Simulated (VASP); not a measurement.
# Adsorption of SiH3Cl on the (1 1 1) face of CuI

Does SiH3Cl stick to the (1 1 1) face of CuI, and does it stay whole? The molecule starts over a bridge site, upright. The start is a cell from a database of measured crystal structures.

Method: LDA; plane waves and PAW (Cu, I), in the first sound run; inputs show where later runs differ, in VASP 6.6.1.

The database entry behind the starting cell differs from later determinations by our own check (about 0.15 % long (mineral sample)), so it need not match the best structure at ambient conditions.

## (1) Starting point

The cell holds 16 atoms: 8 Cu and 8 I. Cell: a = 8.574 Å, b = 8.574 Å, c = 24.960 Å, α = 90.0°, β = 90.0°, γ = 120.0°. It derives from CuI. the (1 1 1) slab of CuI, cut from the database cell. Vacuum lies along c.

Coordinates:

```xyz
16
Lattice="8.5744 0.0000 0.0000 -4.2872 7.4256 0.0000 0.0000 0.0000 24.9596" Properties=species:S:1:pos:R:3
Cu    4.2872    0.0000    7.6800
Cu    2.1436    3.7128    7.6800
Cu    0.0000    0.0000    7.6800
Cu   -2.1436    3.7128    7.6800
Cu    2.1436    6.1880   11.1805
Cu    4.2872    2.4752   11.1805
Cu   -2.1436    6.1880   11.1805
Cu    0.0000    2.4752   11.1805
I    -2.1436    6.1880    8.5551
I     0.0000    2.4752    8.5551
I     2.1436    6.1880    8.5551
I     4.2872    2.4752    8.5551
I     0.0000    4.9504   12.0556
I     2.1436    1.2376   12.0556
I     4.2872    4.9504   12.0556
I     6.4308    1.2376   12.0556
```

## (2) Relaxing the slab

The free atoms relax, while those held by selective dynamics keep their cut positions.

Contents of INCAR:

```
SYSTEM = CuI
PREC = Normal
ENCUT = 300
EDIFF = 1E-05
NELM = 120
ISMEAR = 0
SIGMA = 0.05
LREAL = Auto
ALGO = Fast
GGA = CA
NBANDS = 89
LORBIT = 11
LWAVE = .FALSE.
LCHARG = .FALSE.
NCORE = 4
IBRION = 2
NSW = 40
ISIF = 2
EDIFFG = -0.03
POTIM = 0.4
MAXMIX = 40
IDIPOL = 3
LDIPOL = .TRUE.
DIPOL = 0.5 0.5 0.395
```

Contents of POSCAR:

```
CuI
1.0
    8.5743768287      0.0000000000      0.0000000000
   -4.2871884143      7.4256281552      0.0000000000
    0.0000000000      0.0000000000     24.9595933526
Cu I
8 8
Selective dynamics
Direct
    0.5000000000      0.0000000000      0.3076973200  F F F
    0.5000000000      0.5000000000      0.3076973200  F F F
    0.0000000000      0.0000000000      0.3076973200  F F F
    0.0000000000      0.5000000000      0.3076973200  F F F
    0.6666666700      0.8333333300      0.4479429800  T T T
    0.6666666700      0.3333333300      0.4479429800  T T T
    0.1666666700      0.8333333300      0.4479429800  T T T
    0.1666666700      0.3333333300      0.4479429800  T T T
    0.1666666700      0.8333333300      0.3427587400  F F F
    0.1666666700      0.3333333300      0.3427587400  F F F
    0.6666666700      0.8333333300      0.3427587400  F F F
    0.6666666700      0.3333333300      0.3427587400  F F F
    0.3333333300      0.6666666700      0.4830044000  T T T
    0.3333333300      0.1666666700      0.4830044000  T T T
    0.8333333300      0.6666666700      0.4830044000  T T T
    0.8333333300      0.1666666700      0.4830044000  T T T
```

Contents of KPOINTS:

```
Automatic mesh
0
Gamma
2 2 1
0 0 0
```

PAW data sets: Cu and I (LDA family, release 64).

The run is started by

```
$ mpirun -np 4 vasp_std
```

The log of the run:

```text
[banner, memory and clock lines left out]
running    4 mpi-ranks, on    1 nodes
 distrk:  each k-point on    4 cores,    1 groups
 distr:  one band on    4 cores,    1 groups

 POSCAR found type information on POSCAR CuI
 POSCAR found :  2 types and      16 ions
 LDA part: xc-table for (Slater(with rela. corr.)+CA(PZ))
 , standard interpolation
 POSCAR, INCAR and KPOINTS ok, starting setup
 FFT: planning ... GRIDC
 FFT: planning ... GRID_SOFT
 FFT: planning ... GRID
 WAVECAR not read
 entering main loop
       N       E                     dE             d eps       ncg     rms          rms(c)
DAV:   1     0.100529020103E+04    0.10053E+04   -0.35561E+04   356   0.825E+02
DAV:   2     0.897294773663E+02   -0.91556E+03   -0.85388E+03   400   0.274E+02
DAV:   3    -0.445180765782E+02   -0.13425E+03   -0.13178E+03   488   0.116E+02
DAV:   4    -0.536744566106E+02   -0.91564E+01   -0.91096E+01   536   0.379E+01
DAV:   5    -0.538742540618E+02   -0.19980E+00   -0.19966E+00   544   0.573E+00    0.140E+01
RMM:   6    -0.519868713582E+02    0.18874E+01   -0.28029E+01   363   0.377E+01    0.834E+00
RMM:   7    -0.513355596011E+02    0.65131E+00   -0.65192E+00   367   0.203E+01    0.490E+00
RMM:   8    -0.514443629658E+02   -0.10880E+00   -0.21966E+00   449   0.409E+00    0.151E+00
RMM:   9    -0.513962158477E+02    0.48147E-01   -0.27685E-01   369   0.336E+00    0.682E-01
RMM:  10    -0.514023435556E+02   -0.61277E-02   -0.16379E-01   429   0.160E+00    0.329E-01
RMM:  11    -0.513986427687E+02    0.37008E-02   -0.25551E-02   414   0.527E-01    0.256E-01
RMM:  12    -0.513983979849E+02    0.24478E-03   -0.38642E-03   434   0.259E-01    0.218E-01
RMM:  13    -0.513990415194E+02   -0.64353E-03   -0.13293E-03   407   0.153E-01    0.102E-01
RMM:  14    -0.513989505352E+02    0.90984E-04   -0.13912E-03   373   0.215E-01    0.302E-02
RMM:  15    -0.513996092875E+02   -0.65875E-03   -0.14687E-03   398   0.819E-02    0.423E-02
RMM:  16    -0.513999390169E+02   -0.32973E-03   -0.25938E-04   367   0.691E-02    0.280E-02
RMM:  17    -0.514001949464E+02   -0.25593E-03   -0.12355E-04   328   0.303E-02    0.264E-02
RMM:  18    -0.514003198413E+02   -0.12489E-03   -0.77943E-05   315   0.451E-02    0.194E-02
RMM:  19    -0.514003796060E+02   -0.59765E-04   -0.35735E-05   244   0.229E-02    0.107E-02
RMM:  20    -0.514004677512E+02   -0.88145E-04   -0.24745E-05   225   0.216E-02    0.149E-02
RMM:  21    -0.514004705921E+02   -0.28409E-05   -0.63058E-06   212   0.197E-02
   1 F= -.51400471E+02 E0= -.51400471E+02  d E =-.514005E+02
 curvature:   0.00 expect dE= 0.000E+00 dE for cont linesearch  0.000E+00
 trial: gam= 0.00000 g(F)=  0.712E-01 g(S)=  0.000E+00 ort = 0.000E+00 (trialstep = 0.100E+01)
 search vector abs. value=  0.712E-01
 bond charge predicted
       N       E                     dE             d eps       ncg     rms          rms(c)
DAV:   1    -0.514514337810E+02   -0.50966E-01   -0.58609E+00   392   0.664E+00    0.701E-01
RMM:   2    -0.514682359735E+02   -0.16802E-01   -0.18857E-01   389   0.206E+00    0.111E+00
RMM:   3    -0.514662274957E+02    0.20085E-02   -0.46935E-02   391   0.114E+00    0.257E-01
RMM:   4    -0.514662598742E+02   -0.32379E-04   -0.17179E-02   443   0.587E-01    0.243E-01
RMM:   5    -0.514667246663E+02   -0.46479E-03   -0.25171E-03   386   0.218E-01    0.184E-01
RMM:   6    -0.514675321874E+02   -0.80752E-03   -0.67469E-04   403   0.990E-02    0.100E-01
RMM:   7    -0.514676670892E+02   -0.13490E-03   -0.45059E-04   428   0.677E-02    0.648E-02
RMM:   8    -0.514676338351E+02    0.33254E-04   -0.17024E-04   355   0.409E-02    0.499E-02
RMM:   9    -0.514676578655E+02   -0.24030E-04   -0.18845E-04   362   0.545E-02    0.328E-02
RMM:  10    -0.514676829697E+02   -0.25104E-04   -0.44577E-05   286   0.339E-02    0.189E-02
RMM:  11    -0.514677300318E+02   -0.47062E-04   -0.42153E-05   262   0.218E-02    0.195E-02
RMM:  12    -0.514677377082E+02   -0.76764E-05   -0.59040E-06   212   0.181E-02
   2 F= -.51467738E+02 E0= -.51467738E+02  d E =-.672671E-01
[... from here on, the cycles between the ionic steps are left out ...]
   3 F= -.51628615E+02 E0= -.51628615E+02  d E =-.228144E+00
   4 F= -.51698026E+02 E0= -.51698026E+02  d E =-.297556E+00
   5 F= -.51706345E+02 E0= -.51706345E+02  d E =-.305874E+00
   6 F= -.51706701E+02 E0= -.51706701E+02  d E =-.306230E+00
   7 F= -.51705531E+02 E0= -.51705531E+02  d E =-.305060E+00
   8 F= -.51706953E+02 E0= -.51706953E+02  d E =-.306482E+00
   9 F= -.51709741E+02 E0= -.51709741E+02  d E =-.278777E-02
  10 F= -.51715208E+02 E0= -.51715208E+02  d E =-.825480E-02
  11 F= -.51718899E+02 E0= -.51718899E+02  d E =-.119458E-01
  12 F= -.51717782E+02 E0= -.51717782E+02  d E =-.108296E-01
  13 F= -.51718771E+02 E0= -.51718771E+02  d E =-.118179E-01
  14 F= -.51720570E+02 E0= -.51720570E+02  d E =-.179937E-02
  15 F= -.51720560E+02 E0= -.51720560E+02  d E =-.178878E-02
  16 F= -.51721406E+02 E0= -.51721406E+02  d E =-.845976E-03
 ZBRENT: can't locate minimum, use default step
 trial-energy change:   -0.000846  1 .order   -0.000881   -0.000915   -0.000847
 step:  17.3894(harm= 58.8013)  dis= 0.02204  next Energy=   -51.726747 (dE=-0.619E-02)
 bond charge predicted
       N       E                     dE             d eps       ncg     rms          rms(c)
DAV:   1    -0.517148135796E+02    0.65903E-02   -0.35398E+00   356   0.524E+00    0.423E-01
RMM:   2    -0.517223903576E+02   -0.75768E-02   -0.78416E-02   392   0.136E+00    0.137E-01
RMM:   3    -0.517244169778E+02   -0.20266E-02   -0.21960E-02   471   0.523E-01    0.374E-02
RMM:   4    -0.517245267944E+02   -0.10982E-03   -0.13531E-03   434   0.121E-01    0.275E-02
RMM:   5    -0.517245437171E+02   -0.16923E-04   -0.83522E-05   295   0.376E-02    0.279E-02
RMM:   6    -0.517245458427E+02   -0.21256E-05   -0.20248E-05   230   0.294E-02
  17 F= -.51724546E+02 E0= -.51724546E+02  d E =-.398629E-02
 curvature: -13.84 expect dE=-0.248E-02 dE for cont linesearch -0.383E-03
 trial: gam= 0.29692 g(F)=  0.179E-03 g(S)=  0.000E+00 ort = 0.806E-04 (trialstep = 0.659E+01)
 search vector abs. value=  0.248E-03
 reached required accuracy - stopping structural energy minimisation
```

Elapsed: 2.7 min, on 4 MPI ranks of AMD EPYC 7R43, shared host; peak memory 0.68 GiB; 11 min of CPU time.

The logs omit lines about the potential files and the build; timing stands in the text.

OUTCAR, selected parts (step 2):

```text
ion  position               nearest neighbor table
   1  0.500  0.000  0.308-  12 2.63   9 2.63  11 2.63
   2  0.500  0.500  0.308-  11 2.63  10 2.63  12 2.63
   3  0.000  0.000  0.308-  10 2.63  11 2.63   9 2.63
   4  0.000  0.500  0.308-   9 2.63  12 2.63  10 2.63
   5  0.667  0.833  0.448-  11 2.63  15 2.63  16 2.63  13 2.63
   6  0.667  0.333  0.448-  12 2.63  16 2.63  15 2.63  14 2.63
   7  0.167  0.833  0.448-   9 2.63  13 2.63  14 2.63  15 2.63
   8  0.167  0.333  0.448-  10 2.63  14 2.63  13 2.63  16 2.63
   9  0.167  0.833  0.343-   7 2.63   4 2.63   1 2.63   3 2.63
  10  0.167  0.333  0.343-   8 2.63   3 2.63   2 2.63   4 2.63
  11  0.667  0.833  0.343-   5 2.63   2 2.63   3 2.63   1 2.63
  12  0.667  0.333  0.343-   6 2.63   1 2.63   4 2.63   2 2.63
  13  0.333  0.667  0.483-   7 2.63   8 2.63   5 2.63
  14  0.333  0.167  0.483-   8 2.63   7 2.63   6 2.63
  15  0.833  0.667  0.483-   5 2.63   6 2.63   7 2.63
  16  0.833  0.167  0.483-   6 2.63   5 2.63   8 2.63

  LATTYP: Found a hexagonal cell.
 ALAT       =     8.5743768287
 C/A-ratio  =     2.9109512972

 Subroutine GETGRP returns: Found  6 space group operations
 (whereof  6 operations were pure point group operations)

The static configuration has the point symmetry C_3v.

 Found      2 irreducible k-points:

   k-points           NKPTS =      2   k-points in BZ     NKDIM =      2   number of bands    NBANDS=     89

   dimension x,y,z NGX =    36 NGY =   36 NGZ =  108
   dimension x,y,z NGXF=    72 NGYF=   72 NGZF=  216

   ENCUT  =  300.0 eV  22.05 Ry    4.70 a.u.  12.11 12.11 35.25*2*pi/ulx,y,z

   NELECT =     144.0000    total number of electrons

 k-points in reciprocal lattice and weights: Automatic mesh
   0.00000000  0.00000000  0.00000000       0.250
   0.50000000  0.00000000  0.00000000       0.750

 dipolmoment           0.000000      0.000000      0.535972 electrons x Angstroem

 average (electrostatic) potential at core
       1 -73.5559       2 -73.5559       3 -73.5559       4 -73.5559       5 -73.1425
       6 -73.1425       7 -73.1425       8 -73.1425       9 -99.8469      10 -99.8469
      11 -99.8469      12 -99.8469      13 -98.7438      14 -98.7438      15 -98.7438
      16 -98.7438

 E-fermi :  -1.7912

 k-point     1 :       0.0000    0.0000    0.0000
  band No.  band energies     occupation
    ...
     68      -3.0844      2.00000
     69      -2.9534      2.00000
     70      -2.9532      2.00000
     71      -2.0816      2.00000
     72      -2.0815      2.00000
     73      -1.2809      0.00000
     74      -0.5930      0.00000
     75      -0.5930      0.00000
     76      -0.5930      0.00000
     77      -0.0535      0.00000
    ...

 k-point     2 :       0.5000    0.0000    0.0000
  band No.  band energies     occupation
    ...
     68      -3.0435      2.00000
     69      -3.0123      2.00000
     70      -3.0123      2.00000
     71      -2.6874      2.00000
     72      -2.6874      2.00000
     73      -0.6994      0.00000
     74      -0.6994      0.00000
     75      -0.3779      0.00000
     76      -0.3779      0.00000
     77       0.8975      0.00000
    ...

  Total      -13.7858920    -13.7858920     -5.9928969     -0.0000000      0.0000000      0.0000000
  in kB      -13.8986361    -13.8986361     -6.0419082     -0.0000000      0.0000000      0.0000000
  external PRESSURE =     -11.2797268 kB  Pullay stress =       0.0000000 kB

  energy-cutoff  :      300.00
  volume of cell :     1589.18
      direct lattice vectors                 reciprocal lattice vectors
     8.574376829  0.000000000  0.000000000     0.116626551  0.067334371  0.000000000
    -4.287188414  7.425628155  0.000000000     0.000000000  0.134668742  0.000000000
     0.000000000  0.000000000 24.959593353     0.000000000  0.000000000  0.040064755

 POSITION                                       TOTAL-FORCE (eV/Angst)
 -----------------------------------------------------------------------------------
      4.28719      0.00000      7.68000        -0.000000      0.000000      1.061029
      2.14359      3.71281      7.68000        -0.000000      0.000000      1.061029
      0.00000      0.00000      7.68000        -0.000000      0.000000      1.061029
     -2.14359      3.71281      7.68000        -0.000000      0.000000      1.061029
      2.14359      6.18802     11.21860        -0.000000     -0.000000     -0.019148
      4.28719      2.47521     11.21860        -0.000000      0.000000     -0.019148
     -2.14359      6.18802     11.21860        -0.000000     -0.000000     -0.019148
      0.00000      2.47521     11.21860        -0.000000      0.000000     -0.019148
     -2.14359      6.18802      8.55512         0.000000     -0.000000     -1.070065
      0.00000      2.47521      8.55512         0.000000      0.000000     -1.070065
      2.14359      6.18802      8.55512         0.000000     -0.000000     -1.070065
      4.28719      2.47521      8.55512        -0.000000      0.000000     -1.070065
     -0.00000      4.95042     11.82487        -0.000000     -0.000000      0.028183
      2.14359      1.23760     11.82487         0.000000     -0.000000      0.028183
      4.28719      4.95042     11.82487        -0.000000      0.000000      0.028183
      6.43078      1.23760     11.82487        -0.000000     -0.000000      0.028183
 -----------------------------------------------------------------------------------
    total drift:                               -0.000565     -0.000903      0.200751

  FREE ENERGIE OF THE ION-ELECTRON SYSTEM (eV)
  ---------------------------------------------------
  free  energy   TOTEN  =       -51.7245458427 eV

  energy  without entropy=      -51.7245458427  energy(sigma->0) =      -51.72454584

 reached required accuracy - stopping structural energy minimisation

 vacuum level on the upper side and lower side of the slab         3.138         1.609

 total charge
# of ion       s       p       d       tot
------------------------------------------
    1        0.329   0.200   9.354   9.882
    2        0.329   0.200   9.354   9.882
    3        0.329   0.200   9.354   9.882
    4        0.329   0.200   9.354   9.882
    5        0.358   0.298   9.321   9.978
    6        0.358   0.298   9.321   9.978
    7        0.358   0.298   9.321   9.978
    8        0.358   0.298   9.321   9.978
    9        1.507   2.721   0.052   4.280
   10        1.507   2.721   0.052   4.280
   11        1.507   2.721   0.052   4.280
   12        1.507   2.721   0.052   4.280
   13        1.495   2.782   0.044   4.321
   14        1.495   2.782   0.044   4.321
   15        1.495   2.782   0.044   4.321
   16        1.495   2.782   0.044   4.321
--------------------------------------------------
tot         14.755  24.005  75.083 113.843
```

The gap is read on the k-mesh alone, so it is an upper bound where the band edges lie off the mesh. The run keeps the 6 symmetry operations of its start, so it cannot find a distortion of lower symmetry.

The steps of the relaxation:

```csv
step,energy less that of the first step (eV),largest force (eV/Å)
1,0.0000,0.5806
2,-0.0673,0.5317
3,-0.2281,0.3535
4,-0.2976,0.1437
5,-0.3059,0.0634
6,-0.3062,0.0661
7,-0.3051,0.1043
8,-0.3065,0.0739
9,-0.3093,0.0675
10,-0.3147,0.0714
11,-0.3184,0.0561
12,-0.3173,0.0463
13,-0.3183,0.0727
14,-0.3201,0.0387
15,-0.3201,0.0346
16,-0.3209,0.0412
17,-0.3241,0.0282
```

The atoms that moved most (Å):

```csv
atom,dx,dy,dz,length
I13,0.000,0.000,-0.231,0.231
I14,0.000,0.000,-0.231,0.231
I15,0.000,0.000,-0.231,0.231
I16,0.000,0.000,-0.231,0.231
Cu8,0.000,0.000,0.038,0.038
Cu7,0.000,0.000,0.038,0.038
Cu6,0.000,0.000,0.038,0.038
Cu5,0.000,0.000,0.038,0.038
```

The relaxed structure:

```
Cu I
1.0
     8.57438    0.00000    0.00000
    -4.28719    7.42563    0.00000
     0.00000    0.00000   24.95959
Cu I
8 8
Direct
  0.50000 0.00000 0.30770
  0.50000 0.50000 0.30770
  0.00000 0.00000 0.30770
  0.00000 0.50000 0.30770
  0.66667 0.83333 0.44947
  0.66667 0.33333 0.44947
  0.16667 0.83333 0.44947
  0.16667 0.33333 0.44947
  0.16667 0.83333 0.34276
  0.16667 0.33333 0.34276
  0.66667 0.83333 0.34276
  0.66667 0.33333 0.34276
  0.33333 0.66667 0.47376
  0.33333 0.16667 0.47376
  0.83333 0.66667 0.47376
  0.83333 0.16667 0.47376
```

A gap read on the k-mesh alone can miss the band edges.

Numbers from this step:

```yaml
electronic_cycles: 147
electrons: 144
free_energy_toten: -51.7245 eV
fermi_energy: -1.791 eV
metallic: no
dipole_moment: 0, 0, 0.5360 e·Å
gap_on_the_k_mesh: 0.8006 eV
least_direct_gap_on_the_k_mesh: 0.8006 eV
```

The run ended after 17 ionic steps, 0.324 eV below its first step, once the forces on the free atoms met EDIFFG = -0.03.

VASP counts the dipole in electrons times Å, so a positive number points the physical dipole along −c.

(Part 1 of 7 ends here.)

[Lines on the potential files, build, host, timing and source positions are cut from VASP's logs without a mark.]

[Logs are printed without paths, hosts, clocks, repeated set-up lines and the standing remarks that a program may print on its own settings, such as how far it seeks lower states.]

[Hosts, paths, dates, database ids (printed as entryN), source tags and the programs' standing remarks are cut or masked in the printed files.]

[Runs that stopped without an error message from VASP are left out.]

[In band tables of VASP the shares of atoms and orbitals are scaled to a sum of 1 inside the atoms' spheres.]
